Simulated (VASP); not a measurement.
# ZrPbO3 (P4/mmm) in VASP: a series of runs

The runs below take ZrPbO3 through single point, with r2SCAN.

All numbers are computed with VASP 6.6.1; they aren't measurements. Logs are shortened: lines on timing, memory, paths and dates and some standing lists are left out, and cuts for length are marked.

## (1) The cell of the first run

It takes space group P4/mmm (No. 123, tetragonal). The conventional cell has a = 4.267 Å, b = 4.267 Å, c = 4.096 Å, α = 90.00°, β = 90.00°, γ = 90.00°. Within 2.7 Å of Zr (site symmetry 4/mmm) lie 6 O at 2.05 to 2.13 Å. Pb (site symmetry 4/mmm) has 12 O at 2.96 to 3.02 Å and 8 Zr at 3.65 Å within 3.9 Å. O (site symmetry mmm) has 2 Zr at 2.13 Å within 2.8 Å. O (site symmetry 4/mmm) has 2 Zr at 2.05 Å within 2.7 Å.

## (2) Single point, r2SCAN

POSCAR

```
ZrPbO3
1.0
    4.2665967820      0.0000000000      0.0000000000
    0.0000000000      4.2665967820      0.0000000000
    0.0000000000      0.0000000000      4.0959329107
Zr Pb O
1 1 3
Direct
    0.0000000000      0.0000000000      0.0000000000
    0.5000000000      0.5000000000      0.5000000000
    0.5000000000      0.0000000000      0.0000000000
    0.0000000000      0.0000000000      0.5000000000
    0.0000000000      0.5000000000      0.0000000000
```

INCAR.step1

```
SYSTEM = ZrPbO3
ALGO     = Normal         ! electronic algorithm
EDIFF    = 1E-4           ! SCF threshold, eV
ENCUT    = 520            ! plane-wave cutoff, eV
GGA      = PE             ! functional
ISMEAR   = 0              ! smearing method
LASPH    = .TRUE.         ! aspherical terms in the spheres
LCHARG   = .FALSE.        ! write CHGCAR
LREAL    = .FALSE.        ! projectors in reciprocal space
LWAVE    = .TRUE.         ! write WAVECAR
NBANDS   = 30             ! bands
NELM     = 80             ! most SCF steps
PREC     = Accurate       ! precision mode
SIGMA    = 0.05           ! smearing width, eV
```

INCAR.step2

```
SYSTEM = ZrPbO3
ALGO     = Normal         ! electronic algorithm
EDIFF    = 1E-7           ! SCF threshold, eV
ENCUT    = 520            ! plane-wave cutoff, eV
ISIF     = 2              ! what is computed and relaxed
ISMEAR   = 0              ! smearing method
ISTART   = 1            
LASPH    = .TRUE.         ! aspherical terms in the spheres
LCHARG   = .TRUE.         ! write CHGCAR
LELF     = .TRUE.         ! ELF
LMIXTAU  = .TRUE.       
LREAL    = .FALSE.        ! projectors in reciprocal space
LVHAR    = .TRUE.       
LWAVE    = .FALSE.        ! write WAVECAR
METAGGA  = R2SCAN         ! meta-GGA
NBANDS   = 30             ! bands
NELM     = 80             ! most SCF steps
PREC     = Accurate       ! precision mode
SIGMA    = 0.05           ! smearing width, eV
```

KPOINTS

```
k-points
0
G
  6 6 6
  0 0 0
```

Potentials or basis: VASP PAW PBE potentials, release 64 (Zr_sv, Pb_d, O).

Command:

```sh
$ cat potpaw_PBE.64/Zr_sv/POTCAR potpaw_PBE.64/Pb_d/POTCAR potpaw_PBE.64/O/POTCAR > POTCAR
$ cp INCAR.step1 INCAR
$ mpirun -np 1 vasp_std > vasp.out
$ cp INCAR.step2 INCAR
$ mpirun -np 1 vasp_std > vasp.out
```

OUTCAR:

```text
SYSTEM = ZrPbO3
   EDIFF = 1E-7
   ENCUT = 520
   ISIF = 2
   ISMEAR = 0
   ISTART = 1
   LASPH = .TRUE.
   LREAL = .FALSE.
   METAGGA = R2SCAN
   NELM = 80
   PREC = Accurate

 ion  position               nearest neighbor table
   1  0.000  0.000  0.000-   4 2.05   4 2.05   5 2.13   3 2.13   5 2.13   3 2.13   2 3.65   2 3.65
                             2 3.65   2 3.65   2 3.65   2 3.65   2 3.65   2 3.65
   2  0.500  0.500  0.500-   3 2.96   5 2.96   3 2.96   5 2.96   3 2.96   3 2.96   5 2.96   5 2.96
                             4 3.02   4 3.02   4 3.02   4 3.02   1 3.65   1 3.65   1 3.65   1 3.65
   3  0.500  0.000  0.000-   1 2.13   1 2.13   2 2.96   2 2.96   2 2.96   2 2.96
   4  0.000  0.000  0.500-   1 2.05   1 2.05   2 3.02   2 3.02   2 3.02   2 3.02
   5  0.000  0.500  0.000-   1 2.13   1 2.13   2 2.96   2 2.96   2 2.96   2 2.96

  LATTYP: Found a simple tetragonal cell.
 ALAT       =     4.2665967820
 C/A-ratio  =     0.9600000000

  Lattice vectors:

 A1 = (   4.2665967820,   0.0000000000,   0.0000000000)
 A2 = (   0.0000000000,   4.2665967820,   0.0000000000)
 A3 = (   0.0000000000,   0.0000000000,   4.0959329107)

Analysis of symmetry for initial positions (statically):
=====================================================================
 Subroutine PRICEL returns:
 Original cell was already a primitive cell.

 Routine SETGRP: Setting up the symmetry group for a
 simple tetragonal supercell.

 Subroutine GETGRP returns: Found 16 space group operations
 (whereof 16 operations were pure point group operations)
 out of a pool of 16 trial point group operations.

The static configuration has the point symmetry D_4h.

Analysis of symmetry for dynamics (positions and initial velocities):
=====================================================================
 Subroutine PRICEL returns:
 Original cell was already a primitive cell.

 Routine SETGRP: Setting up the symmetry group for a
 simple tetragonal supercell.

 Subroutine GETGRP returns: Found 16 space group operations
 (whereof 16 operations were pure point group operations)
 out of a pool of 16 trial point group operations.

The dynamic configuration has the point symmetry D_4h.

 Subroutine INISYM returns: Found 16 space group operations
 (whereof 16 operations are pure point group operations),
 and found     1 'primitive' translations

----------------------------------------------------------------------------------------

                                     Primitive cell

  volume of cell :      74.5617

  direct lattice vectors                    reciprocal lattice vectors
     4.266596782  0.000000000  0.000000000     0.234378839  0.000000000  0.000000000
     0.000000000  4.266596782  0.000000000     0.000000000  0.234378839  0.000000000
     0.000000000  0.000000000  4.095932911     0.000000000  0.000000000  0.244144624

  length of vectors
     4.266596782  4.266596782  4.095932911     0.234378839  0.234378839  0.244144624

  position of ions in fractional coordinates (direct lattice)
     0.000000000  0.000000000  0.000000000
     0.500000000  0.500000000  0.500000000
     0.500000000  0.000000000  0.000000000
     0.000000000  0.000000000  0.500000000
     0.000000000  0.500000000  0.000000000

  ion indices of the primitive-cell ions
   primitive index   ion index
                 1           1
                 2           2
                 3           3
                 4           4
                 5           5

----------------------------------------------------------------------------------------

 KPOINTS: k-points

Automatic generation of k-mesh.
 Grid dimensions read from file:
 generate k-points for:    6    6    6

 Generating k-lattice:

  Cartesian coordinates                     Fractional coordinates (reciprocal lattice)
     0.039063140  0.000000000  0.000000000     0.166666667  0.000000000  0.000000000
     0.000000000  0.039063140  0.000000000     0.000000000  0.166666667  0.000000000
     0.000000000  0.000000000  0.040690771     0.000000000  0.000000000  0.166666667

  Length of vectors
     0.039063140  0.039063140  0.040690771

  Shift w.r.t. Gamma in fractional coordinates (k-lattice)
     0.000000000  0.000000000  0.000000000

 Subroutine IBZKPT returns following result:
 ===========================================

 Found     40 irreducible k-points:

 Following reciprocal coordinates:
            Coordinates               Weight
  0.000000  0.000000  0.000000      1.000000
  0.166667  0.000000  0.000000      4.000000
  0.333333  0.000000  0.000000      4.000000
  0.500000  0.000000  0.000000      2.000000
  0.166667  0.166667  0.000000      4.000000
  0.333333  0.166667  0.000000      8.000000
[... 16 lines left out ...]
  0.333333  0.000000  0.333333      8.000000
  0.500000  0.000000  0.333333      4.000000
 [... further k-points ...]
   k-points           NKPTS =     40   k-points in BZ     NKDIM =     40   number of bands    NBANDS=     30
   number of dos      NEDOS =    301   number of ions     NIONS =      5
   total plane-waves  NPLWV =  30720
   dimension x,y,z NGX =    32 NGY =   32 NGZ =   30
   dimension x,y,z NGXF=    64 NGYF=   64 NGZF=   60
   ions per type =               1   1   3
   NGX,Y,Z   is equivalent  to a cutoff of  12.47, 12.47, 12.18 a.u.
   NGXF,Y,Z  is equivalent  to a cutoff of  24.94, 24.94, 24.35 a.u.
 SYSTEM =  ZrPbO3
   PREC   = accura    normal or accurate (medium, high low for compatibility)
   ISTART =      1    job   : 0-new  1-cont  2-samecut
   ICHARG =      0    charge: 1-file 2-atom 10-const
   ISPIN  =      1    spin polarized calculation?
   LNONCOLLINEAR =      F non collinear calculations
   LSORBIT =      F    spin-orbit coupling
   LASPH  =      T    aspherical Exc in radial PAW
   ENCUT  =  520.0 eV  38.22 Ry    6.18 a.u.   7.93  7.93  7.62*2*pi/ulx,y,z
   NELM   =     80;   NELMIN=  2; NELMDL=  0     # of ELM steps
   EDIFF  = 0.1E-06   stopping-criterion for ELM
   LREAL  =      F    real-space projection
   EDIFFG = 0.1E-05   stopping-criterion for IOM
   NSW    =      0    number of steps for IOM
   IBRION =     -1    ionic relax: 0-MD 1-quasi-New 2-CG
   NFREE  =      0    steps in history (QN), initial steepest desc. (CG)
   ISIF   =      2    stress and relaxation
   ISYM   =      2    0-nonsym 1-usesym 2-fastsym
   POTIM  = 0.5000    time-step for ionic-motion
   TEBEG  =    0.0;   TEEND  =   0.0 temperature during run
   PSTRESS=    0.0 pullay stress
   NELECT =      44.0000    total number of electrons
   NUPDOWN=      -1.0000    fix difference up-down
   EMIN   =  10.00;   EMAX   =-10.00  energy-range for DOS
   EFERMI =   0.00;   METHOD = LEGACY
   ISMEAR =     0;   SIGMA  =   0.05  broadening in eV -4-tet -1-fermi 0-gaus
   EFERMI_NEDOS =   21; number of points for ismear=-14 and -15
   IALGO  =     38    algorithm
   IMIX   =      4    mixing-type and parameters
     AMIX     =   0.40;   BMIX     =  1.00
     AMIX_MAG =   1.60;   BMIX_MAG =  1.00
  volume/ion in A,a.u.               =      14.91       100.63
  Fermi-wavevector in a.u.,A,eV,Ry     =   1.373158  2.594892 25.654625  1.885562
  Thomas-Fermi vector in A             =   2.498700
   LORBIT       =      0    0 simple, 1 ext, 2 COOP (PROOUT), +10 PAW based schemes
   METAGGA = R2SCAN    functional components
   LHFCALC =     F    Hartree Fock is set to
   AEXX    =    0.0000 exact exchange contribution
   IVDW    =     0    specifies the selected vdW correction
   LEPSILON=     F    determine dielectric tensor
   LRPA    =     F    only Hartree local field effects (RPA)
 non-spin polarized calculation
 Gauss-broadening in eV      SIGMA  =   0.05
  energy-cutoff  :      520.00
  volume of cell :       74.56
 maximum number of plane-waves:      2032
 NGX is ok and might be reduce to    32
   NGX = 15   NGY = 15   NGZ = 15

 number of electron      43.9999991 magnetization

 Free energy of the ion-electron system (eV)
  ---------------------------------------------------
  ext. energy  EPLUGINS =         0.00000000
  ---------------------------------------------------
  free energy    TOTEN  =      -110.26721897 eV

  energy without entropy =     -110.26721897  energy(sigma->0) =     -110.26721897

 E-fermi :   5.2002     XC(G=0): -11.3834

 val. band max:        4.8353589449   @ k =   0.5000   0.0000   0.5000
 cond. band min:       7.3623421959   @ k =   0.0000   0.0000   0.5000
 fundamental gap:      2.5269832510
 Fermi energy:         5.2002126243

 k-point     1 :       0.0000    0.0000    0.0000
  band No.  band energies     occupation
      1     -43.8619      2.00000
      2     -21.3133      2.00000
      3     -21.2550      2.00000
      4     -21.2550      2.00000
      5     -12.8596      2.00000
      6     -12.4682      2.00000
[... 22 lines left out ...]
     29      12.2119      0.00000
     30      12.7459      0.00000

 k-point     2 :       0.1667    0.0000    0.0000
  band No.  band energies     occupation
      1     -43.8612      2.00000
      2     -21.3149      2.00000
      3     -21.3122      2.00000
      4     -21.2539      2.00000
      5     -12.7978      2.00000
      6     -12.4127      2.00000
[... 22 lines left out ...]
     29      12.5594      0.00000
     30      13.2954      0.00000

 k-point     3 :       0.3333    0.0000    0.0000
  band No.  band energies     occupation
      1     -43.8598      2.00000
      2     -21.4299      2.00000
      3     -21.3100      2.00000
      4     -21.2516      2.00000
      5     -12.7181      2.00000
      6     -12.3394      2.00000
[... 22 lines left out ...]
     29      12.6550      0.00000
     30      14.5837      0.00000

 k-point     4 :       0.5000    0.0000    0.0000
  band No.  band energies     occupation
      1     -43.8591      2.00000
      2     -21.4853      2.00000
      3     -21.3088      2.00000
      4     -21.2504      2.00000
      5     -12.6874      2.00000
      6     -12.3019      2.00000
[... 616 lines left out ...]
     29      12.8017      0.00000
     30      15.1752      0.00000

 k-point    23 :       0.3333    0.0000    0.3333
  band No.  band energies     occupation
      1     -43.8559      2.00000
      2     -21.5843      2.00000
      3     -21.4220      2.00000
      4     -21.2451      2.00000
      5     -12.4916      2.00000
      6     -11.7824      2.00000
[... 22 lines left out ...]
     29      13.2213      0.00000
     30      16.2838      0.00000

 k-point    24 :       0.5000    0.0000    0.3333
  band No.  band energies     occupation
      1     -43.8552      2.00000
      2     -21.5826      2.00000
      3     -21.4768      2.00000
      4     -21.2439      2.00000
      5     -12.5092      2.00000
      6     -11.6648      2.00000
[... 22 lines left out ...]
     29      13.2541      0.00000
     30      16.8941      0.00000

 [... further k-points ...]

------------------------ aborting loop because EDIFF is reached ----------------------------------------

  FORCE on cell =-STRESS in cart. coord.  units (eV):
  Direction    XX          YY          ZZ          XY          YZ          ZX
  --------------------------------------------------------------------------------------
  -------------------------------------------------------------------------------------
  Total       -3.6742087     -3.6742087      0.4138198      0.0000000      0.0000000      0.0000000
  in kB      -78.9511335    -78.9511335      8.8921301      0.0000000      0.0000000      0.0000000
  external PRESSURE =     -49.6700456 kB  Pullay stress =       0.0000000 kB

 VOLUME and BASIS-vectors are now :
 -----------------------------------------------------------------------------
  energy-cutoff  :      520.00
  volume of cell :       74.56
      direct lattice vectors                 reciprocal lattice vectors
     4.266596782  0.000000000  0.000000000     0.234378839  0.000000000  0.000000000
     0.000000000  4.266596782  0.000000000     0.000000000  0.234378839  0.000000000
     0.000000000  0.000000000  4.095932911     0.000000000  0.000000000  0.244144624

 POSITION                                       TOTAL-FORCE (eV/Angst)
 -----------------------------------------------------------------------------------
      0.00000      0.00000      0.00000         0.000000      0.000000      0.000000
      2.13330      2.13330      2.04797         0.000000      0.000000      0.000000
      2.13330      0.00000      0.00000         0.000000      0.000000      0.000000
      0.00000      0.00000      2.04797         0.000000      0.000000      0.000000
      0.00000      2.13330      0.00000         0.000000      0.000000      0.000000
 -----------------------------------------------------------------------------------
    total drift:                                0.000000      0.000000     -0.000000

  FREE ENERGIE OF THE ION-ELECTRON SYSTEM (eV)
  ---------------------------------------------------
  free  energy   TOTEN  =      -110.2672189694 eV

  energy  without entropy=     -110.2672189694  energy(sigma->0) =     -110.26721897
```

Run time: 4.4 min. Hardware: 1 thread of Intel Xeon 6975P-C, shared host; peak memory 0.24 GiB.

Results:

- Free energy: -110.2672 eV
- Pressure: -5.0 GPa
- Band gap on the k mesh: 2.53 eV, indirect (least direct gap 2.59 eV)

Caveat: the PAW data sets were made with another functional, which shifts forces and pressure a little; spin-orbit coupling is left out, which moves the levels of the heavy elements. A k mesh can miss the band edges.

(Part 1 of 2 ends here.)
